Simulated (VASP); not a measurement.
# Li2Se: Li into a neighbouring Li vacancy, part 3 of 5

Aim: the barrier for one hop in Li2Se: Li into a neighbouring Li vacancy. The start is a cell from a database of measured crystal structures.

VASP 6.6.1; PBEsol; plane waves and PAW (Se, Li).

So far. Step 2 (Relax the host): The run ended after 3 ionic steps, 0.003 eV below its first step, once forces and stress met EDIFFG = -0.02. Step 3 (Relax the start): The run ended after 9 ionic steps, 0.312 eV below its first step, once the forces on the free atoms met EDIFFG = -0.05.

### Step 4. Relax the end

The end state is relaxed in the same way, so that both ends share their errors.

This cell carries charge -1, set by NELECT and balanced by a uniform background.

INCAR

```
SYSTEM = Li23Se12
PREC = Normal
ENCUT = 280
EDIFF = 1E-05
NELM = 120
ISMEAR = 0
SIGMA = 0.05
LREAL = Auto
ALGO = Fast
GGA = PS
NELECT = 96
NBANDS = 72
LORBIT = 11
LWAVE = .FALSE.
LCHARG = .FALSE.
NCORE = 6
IBRION = 2
NSW = 60
ISIF = 2
EDIFFG = -0.05
POTIM = 0.4
MAXMIX = 40
ISYM = 0
```

POSCAR

```
Li23Se12
1.0
    0.0000000000      5.9681962232      5.9681962232
    5.9681962232      0.0000000000      5.9681962232
    8.9522943348      8.9522943348      0.0000000000
Se Li
12 23
Direct
   -0.0046462436     -0.0004283839      0.0011410785
   -0.0042780786      0.0019706312      0.3359367518
    0.0008653768      0.0019902340      0.6656621236
   -0.0012311229      0.4988364975      0.0008514661
   -0.0014033476      0.5036348072      0.3319591738
   -0.0092404012      0.5009758297      0.6694206878
    0.5015584176     -0.0049126131      0.0046532221
    0.5016737772     -0.0044911162      0.3335332762
    0.5011559776      0.0006268126      0.6651182982
    0.5008489197      0.4985595003      0.0000548616
    0.4992869624      0.4975281568      0.3330941793
    0.4962747948      0.5000628110      0.6666393476
    0.3723793622      0.3774400069      0.5849616082
    0.3730548079      0.3761793480      0.9170232399
    0.3728183867      0.8732966984      0.2520853440
    0.3708448811      0.8756160967      0.5847843430
    0.3785810317      0.8768722081      0.9134068089
    0.8736558542      0.3691800906      0.2512537170
    0.8761133515      0.3730935669      0.5846007881
    0.8776155603      0.3747307156      0.9154401704
    0.8775434548      0.8731574855      0.2527109966
    0.8756600526      0.8740969978      0.5826118526
    0.8750589805      0.8755239961      0.9165602623
    0.1282266696      0.1198473238      0.0830356645
    0.3802415097      0.3741729765      0.2479304372
    0.1228819578      0.1239940822      0.7517720684
    0.1197545234      0.6264275905      0.0887968720
    0.1238470319      0.6209429144      0.4176296293
    0.1260029306      0.6281064203      0.7483057843
    0.6189148490      0.1312249004      0.0813329150
    0.6298510660      0.1207122730      0.4159116252
    0.6253600754      0.1307671703      0.7473803927
    0.6204558644      0.6307934750      0.0839839902
    0.6239680224      0.6217907063      0.4173019950
    0.6197514982      0.6292562964      0.7513337920
```

KPOINTS

```
Automatic mesh
0
Gamma
2 2 1
0 0 0
```

PAW data sets: Se and Li (PBE family, release 64).

Launch:

```
mpirun -np 6 vasp_std
```

The log of the run:

```text
[banner, memory and clock lines left out]
running    6 mpi-ranks, on    1 nodes
 distrk:  each k-point on    6 cores,    1 groups
 distr:  one band on    6 cores,    1 groups

 POSCAR found type information on POSCAR SeLi
 POSCAR found :  2 types and      35 ions
 [... a notice as in an earlier step ...]

 [... a notice as in an earlier step ...]

 LDA part: xc-table for (Slater+PW92), standard interpolation
 [... a notice as in an earlier step ...]

 POSCAR, INCAR and KPOINTS ok, starting setup
 FFT: planning ... GRIDC
 FFT: planning ... GRID_SOFT
 FFT: planning ... GRID
 WAVECAR not read
 entering main loop
       N       E                     dE             d eps       ncg     rms          rms(c)
DAV:   1     0.269306386700E+03    0.26931E+03   -0.23878E+04   576   0.647E+02
DAV:   2    -0.991384765042E+02   -0.36844E+03   -0.35183E+03   720   0.136E+02
DAV:   3    -0.134287639442E+03   -0.35149E+02   -0.34982E+02   736   0.460E+01
DAV:   4    -0.134919946715E+03   -0.63231E+00   -0.63161E+00   704   0.711E+00
DAV:   5    -0.134930589340E+03   -0.10643E-01   -0.10639E-01   728   0.885E-01BRMIX: very serious problems
 the old and the new charge density differ
 old charge density:    95.00000 new   95.99999
    0.893E+00
RMM:   6    -0.132332867151E+03    0.25977E+01   -0.40799E+00   576   0.367E+00    0.541E+00
RMM:   7    -0.132059653156E+03    0.27321E+00   -0.35090E+00   576   0.343E+00    0.236E+00
RMM:   8    -0.132066833748E+03   -0.71806E-02   -0.40475E-01   576   0.137E+00    0.680E-01
RMM:   9    -0.132054063219E+03    0.12771E-01   -0.47446E-02   576   0.510E-01    0.286E-01
RMM:  10    -0.132060945427E+03   -0.68822E-02   -0.31784E-02   576   0.341E-01    0.496E-01
RMM:  11    -0.132056270598E+03    0.46748E-02   -0.10540E-02   576   0.211E-01    0.685E-02
RMM:  12    -0.132056311020E+03   -0.40422E-04   -0.22193E-03   576   0.108E-01    0.197E-02
RMM:  13    -0.132056353164E+03   -0.42144E-04   -0.34186E-04   576   0.436E-02    0.222E-02
RMM:  14    -0.132056338366E+03    0.14799E-04   -0.39777E-05   492   0.176E-02    0.148E-02
RMM:  15    -0.132056336729E+03    0.16369E-05   -0.91165E-06   385   0.745E-03
   1 F= -.13205634E+03 E0= -.13205634E+03  d E =-.132056E+03
 curvature:   0.00 expect dE= 0.000E+00 dE for cont linesearch  0.000E+00
 trial: gam= 0.00000 g(F)=  0.958E-01 g(S)=  0.000E+00 ort = 0.000E+00 (trialstep = 0.100E+01)
 search vector abs. value=  0.958E-01
 bond charge predicted
       N       E                     dE             d eps       ncg     rms          rms(c)
DAV:   1    -0.132137249883E+03   -0.80912E-01   -0.13039E+00   656   0.294E+00    0.501E-01
RMM:   2    -0.132167555556E+03   -0.30306E-01   -0.17468E-01   576   0.953E-01    0.899E-01
RMM:   3    -0.132145063424E+03    0.22492E-01   -0.32965E-02   576   0.439E-01    0.439E-01
RMM:   4    -0.132144932709E+03    0.13071E-03   -0.57343E-02   576   0.455E-01    0.240E-01
RMM:   5    -0.132144292854E+03    0.63985E-03   -0.31975E-03   576   0.175E-01    0.229E-01
RMM:   6    -0.132143094882E+03    0.11980E-02   -0.21371E-03   576   0.967E-02    0.765E-02
RMM:   7    -0.132143053179E+03    0.41703E-04   -0.68504E-04   576   0.571E-02    0.298E-02
RMM:   8    -0.132143064491E+03   -0.11312E-04   -0.15669E-04   548   0.282E-02    0.259E-02
RMM:   9    -0.132143061229E+03    0.32618E-05   -0.21356E-05   412   0.120E-02
   2 F= -.13214306E+03 E0= -.13214306E+03  d E =-.867245E-01
[... from here on, the cycles between the ionic steps are left out ...]
   3 F= -.13229265E+03 E0= -.13229265E+03  d E =-.236316E+00
   4 F= -.13230574E+03 E0= -.13230574E+03  d E =-.249399E+00
   5 F= -.13233367E+03 E0= -.13233367E+03  d E =-.279339E-01
   6 F= -.13237173E+03 E0= -.13237173E+03  d E =-.659920E-01
   7 F= -.13237187E+03 E0= -.13237187E+03  d E =-.661393E-01
   8 F= -.13238081E+03 E0= -.13238081E+03  d E =-.894004E-02
   9 F= -.13238580E+03 E0= -.13238580E+03  d E =-.139253E-01
 curvature:  -4.68 expect dE=-0.497E-02 dE for cont linesearch -0.285E-06
 trial: gam= 0.27945 g(F)=  0.106E-02 g(S)=  0.000E+00 ort = 0.169E-04 (trialstep = 0.389E+01)
 search vector abs. value=  0.144E-02
 bond charge predicted
       N       E                     dE             d eps       ncg     rms          rms(c)
DAV:   1    -0.132387633202E+03   -0.18301E-02   -0.26381E-01   672   0.134E+00    0.222E-01
RMM:   2    -0.132390138802E+03   -0.25056E-02   -0.21042E-02   576   0.368E-01    0.251E-01
RMM:   3    -0.132389587586E+03    0.55122E-03   -0.65738E-03   576   0.189E-01    0.193E-01
RMM:   4    -0.132389060205E+03    0.52738E-03   -0.52097E-03   576   0.145E-01    0.125E-01
RMM:   5    -0.132388976179E+03    0.84026E-04   -0.60932E-04   576   0.658E-02    0.101E-01
RMM:   6    -0.132388879184E+03    0.96995E-04   -0.30357E-04   576   0.381E-02    0.422E-02
RMM:   7    -0.132388858542E+03    0.20642E-04   -0.63096E-05   558   0.190E-02    0.170E-02
RMM:   8    -0.132388858420E+03    0.12196E-06   -0.12779E-05   383   0.859E-03
  10 F= -.13238886E+03 E0= -.13238886E+03  d E =-.305850E-02
 trial-energy change:   -0.003058  1 .order   -0.003061   -0.004148   -0.001974
 step:   7.4267(harm=  7.4267)  dis= 0.00936  next Energy=  -132.389758 (dE=-0.396E-02)
 reached required accuracy - stopping structural energy minimisation
```

The job ended after 59 s (6 MPI ranks of AMD EPYC 7R43, shared host; peak memory 0.65 GiB).

Parts of OUTCAR (step 4):

```text
NELECT = 96

 ion  position               nearest neighbor table
   1  0.995  1.000  0.001-  23 2.56  27 2.57  26 2.58  20 2.59  24 2.59  30 2.59  21 2.60  17 2.64

 Found      4 irreducible k-points:

 E-fermi :   1.0768

 k-point     1 :       0.0000    0.0000    0.0000
  band No.  band energies     occupation
    ...
     44       0.4787      2.00000
     45       0.4831      2.00000
     46       0.7829      2.00000
     47       0.8317      2.00000
     48       0.8337      2.00000
     49       3.5952      0.00000
     50       4.0432      0.00000
     51       4.2900      0.00000
     52       4.2926      0.00000
     53       4.4761      0.00000
    ...

 k-point     2 :       0.5000    0.0000    0.0000
  band No.  band energies     occupation
    ...
     44       0.1795      2.00000
     45       0.4371      2.00000
     46       0.4439      2.00000
     47       0.5699      2.00000
     48       0.6265      2.00000
     49       4.7081      0.00000
     50       4.7696      0.00000
     51       5.0055      0.00000
     52       5.1147      0.00000
     53       5.1342      0.00000
    ...

  Total        5.3296049      5.2829640      3.9771337      0.8921947      0.1000619      0.0607018
  in kB       13.3892133     13.2720405      9.9914897      2.2414017      0.2513789      0.1524972
  external PRESSURE =      12.2175812 kB  Pullay stress =       0.0000000 kB

 POSITION                                       TOTAL-FORCE (eV/Angst)
 -----------------------------------------------------------------------------------
      8.94679      8.94176      0.01671        -0.005350     -0.002067      0.008301
      8.90848      8.91193     11.89108        -0.005062     -0.004964     -0.006703
     11.99939     11.99018     11.87046         0.012033      0.018087     -0.025994
      2.99442      5.98756      8.92766         0.010146      0.001404     -0.008833
      5.99582      8.90953      8.98811         0.005689     -0.006284      0.003379
      8.95411     11.92239      8.95232        -0.013266      0.000017      0.022785
      5.99327      2.98990      8.93002         0.001194     -0.000635     -0.004613
      8.90436      5.99858      8.99284        -0.000965      0.001417      0.010775
      5.96416      8.94336      2.98872        -0.008065     -0.011393      0.013575
      2.98993      2.98167      5.96015        -0.001138      0.000243      0.009142
      5.97274      5.97302      5.95569         0.004349      0.004650     -0.008292
      8.95069      8.93838      5.97049         0.002442      0.004881      0.003243
      7.45690      7.44709      4.48453         0.003086      0.002836     -0.012005
     10.45101     10.43880      4.47356        -0.006842      0.007311     -0.001985
      7.62464      4.49097      7.43864         0.000973     -0.010921      0.003139
     10.44081      7.28890      7.46533         0.012415      0.008009     -0.015245
     13.43066     10.43609      7.46800        -0.015052      0.009434      0.001948
      4.48433      7.62875      7.43677         0.001730     -0.007040      0.008518
      7.30814     10.43577      7.45931        -0.003315      0.007238     -0.004024
     10.44869     13.42154      7.46104        -0.002226     -0.007508      0.009822
      7.45694      7.46576     10.43539         0.006451     -0.012716      0.019215
     10.44332     10.43654     10.61071         0.007579      0.010705     -0.003792
     13.44548     13.43936     10.42732        -0.001055      0.000147     -0.014818
      1.50877      1.50786      1.44584        -0.005529     -0.010250      0.011173
      4.48871      4.48794      4.30804        -0.009817     -0.001642      0.007421
      7.45539      7.44580      1.47732         0.002539      0.006126      0.006200
      4.51167      1.49859      4.46139        -0.014585     -0.000920      0.004292
      7.44965      4.42247      4.47300         0.013014      0.003767     -0.007404
     10.46849      7.45750      4.46795        -0.000141      0.002292     -0.004409
      1.50016      4.50771      4.46296         0.006611     -0.016901      0.004432
      4.42212      7.45271      4.47709         0.000677      0.003463     -0.011799
      7.46562     10.45576      4.47384         0.006484      0.007597     -0.013715
      4.51154      4.50271      7.42265         0.001613      0.006303     -0.014360
      7.44935      7.45112      7.50584         0.005511      0.002269     -0.001091
     10.42485     10.41373      7.47809        -0.012127     -0.014956      0.011719
 -----------------------------------------------------------------------------------
    total drift:                               -0.004863     -0.000636      0.003405

  FREE ENERGIE OF THE ION-ELECTRON SYSTEM (eV)
  ---------------------------------------------------
  free  energy   TOTEN  =      -132.3888584203 eV

  energy  without entropy=     -132.3888584203  energy(sigma->0) =     -132.38885842

 total charge
# of ion       s       p       d       tot
------------------------------------------
    1        1.422   2.510   0.005   3.937
    2        1.422   2.522   0.004   3.948
    3        1.422   2.514   0.004   3.941
    4        1.422   2.501   0.004   3.928
    5        1.422   2.520   0.004   3.947
    6        1.423   2.497   0.004   3.924
    7        1.422   2.501   0.004   3.928
    8        1.422   2.520   0.004   3.947
    9        1.423   2.497   0.004   3.923
   10        1.422   2.498   0.004   3.925
   11        1.423   2.497   0.004   3.924
   12        1.423   2.497   0.004   3.924
   13        0.091   0.164   0.000   0.256
   14        0.091   0.162   0.000   0.253
   15        0.090   0.159   0.000   0.248
   16        0.088   0.153   0.000   0.241
   17        0.091   0.163   0.000   0.254
   18        0.090   0.159   0.000   0.248
   19        0.088   0.154   0.000   0.242
   20        0.091   0.163   0.000   0.254
   21        0.103   0.191   0.000   0.294
   22        0.088   0.155   0.000   0.243
   23        0.095   0.173   0.000   0.268
   24        0.094   0.170   0.000   0.263
   25        0.089   0.158   0.000   0.247
   26        0.093   0.168   0.000   0.261
   27        0.092   0.166   0.000   0.259
   28        0.094   0.170   0.000   0.263
   29        0.092   0.165   0.000   0.257
   30        0.092   0.167   0.000   0.259
   31        0.094   0.170   0.000   0.263
   32        0.092   0.165   0.000   0.257
   33        0.090   0.160   0.000   0.250
   34        0.093   0.169   0.000   0.262
   35        0.090   0.160   0.000   0.250
--------------------------------------------------
tot         19.177  33.859   0.051  53.087

[... 6 parts as in an earlier step ...]

[... 3 further parts left out ...]
```

Step by step:

| step | energy less that of the first step (eV) | largest force (eV/Å) |
| --- | --- | --- |
| 1 | 0.0000 | 0.4839 |
| 2 | -0.0867 | 0.4203 |
| 3 | -0.2363 | 0.2411 |
| 4 | -0.2494 | 0.1991 |
| 5 | -0.2773 | 0.1442 |
| 6 | -0.3154 | 0.0908 |
| 7 | -0.3155 | 0.0941 |
| 8 | -0.3245 | 0.0636 |
| 9 | -0.3295 | 0.0559 |
| 10 | -0.3325 | 0.0339 |

The atoms that moved most (Å):

| atom | dx | dy | dz | length |
| --- | --- | --- | --- | --- |
| Li25 | 0.036 | -0.001 | -0.194 | 0.198 |
| Li18 | 0.032 | 0.165 | 0.019 | 0.169 |
| Li22 | 0.011 | -0.005 | 0.168 | 0.168 |
| Li16 | -0.020 | -0.160 | 0.026 | 0.163 |
| Li15 | 0.156 | 0.009 | 0.002 | 0.156 |
| Li19 | -0.152 | -0.027 | 0.004 | 0.154 |
| Se3 | 0.060 | 0.058 | -0.083 | 0.118 |
| Se2 | -0.079 | -0.038 | -0.032 | 0.093 |

Final coordinates:

```cif
data_structure
_symmetry_space_group_name_H-M 'P 1'
_symmetry_Int_Tables_number 1
_cell_length_a 8.4403
_cell_length_b 8.4403
_cell_length_c 12.6605
_cell_angle_alpha 60.000
_cell_angle_beta 60.000
_cell_angle_gamma 60.000
_cell_volume 637.75
loop_
_atom_site_label
_atom_site_type_symbol
_atom_site_fract_x
_atom_site_fract_y
_atom_site_fract_z
_atom_site_occupancy
Se1 Se 0.00098 0.00182 0.99817 1
Se2 Se 0.99649 0.99591 0.33116 1
Se3 Se 0.99370 0.99525 0.67687 1
Se4 Se 0.99869 0.49718 0.00303 1
Se5 Se 0.99710 0.50890 0.33049 1
Se6 Se 0.99868 0.50133 0.66598 1
Se7 Se 0.49652 0.99975 0.00297 1
Se8 Se 0.50996 0.99684 0.33009 1
Se9 Se 0.49998 0.00080 0.66568 1
Se10 Se 0.49863 0.50002 0.00064 1
Se11 Se 0.49898 0.49893 0.33456 1
Se12 Se 0.49916 0.50122 0.66567 1
Li13 Li 0.37488 0.37652 0.58194 1
Li14 Li 0.37376 0.37581 0.91687 1
Li15 Li 0.36066 0.88572 0.26122 1
Li16 Li 0.36137 0.88948 0.57328 1
Li17 Li 0.37477 0.87653 0.91590 1
Li18 Li 0.88646 0.35960 0.26118 1
Li19 Li 0.88695 0.36290 0.57441 1
Li20 Li 0.87412 0.37601 0.91648 1
Li21 Li 0.87499 0.87351 0.25062 1
Li22 Li 0.88837 0.88951 0.57355 1
Li23 Li 0.87306 0.87409 0.91918 1
Li24 Li 0.12105 0.12120 0.08773 1
Li25 Li 0.36085 0.36098 0.26075 1
Li26 Li 0.12296 0.12457 0.74974 1
Li27 Li 0.12134 0.62619 0.08651 1
Li28 Li 0.12113 0.62835 0.41325 1
Li29 Li 0.12206 0.62657 0.75165 1
Li30 Li 0.62586 0.12193 0.08629 1
Li31 Li 0.62897 0.12118 0.41318 1
Li32 Li 0.62531 0.12430 0.75107 1
Li33 Li 0.62111 0.62259 0.08889 1
Li34 Li 0.62897 0.62867 0.41300 1
Li35 Li 0.62556 0.62743 0.74620 1
```

Numbers from this step:

| Item | Value |
| --- | --- |
| electronic cycles | 84 |
| free energy (TOTEN) | -132.3889 eV |
| Fermi energy | 1.077 eV |
| gap on the k-mesh | 2.762 eV |
| least direct gap on the k-mesh | 2.762 eV |

The run ended after 10 ionic steps, 0.333 eV below its first step, once the forces on the free atoms met EDIFFG = -0.05.

[end of part 3 of 5]

[Lines on the potential files, build, host, timing and source positions are cut from VASP's logs without a mark.]

[Logs are printed without paths, hosts, clocks, repeated set-up lines and the standing remarks that a program may print on its own settings, such as how far it seeks lower states.]

[Hosts, paths, dates, database ids (printed as entryN), source tags and the programs' standing remarks are cut or masked in the printed files.]

[Runs that stopped without an error message from VASP are left out.]
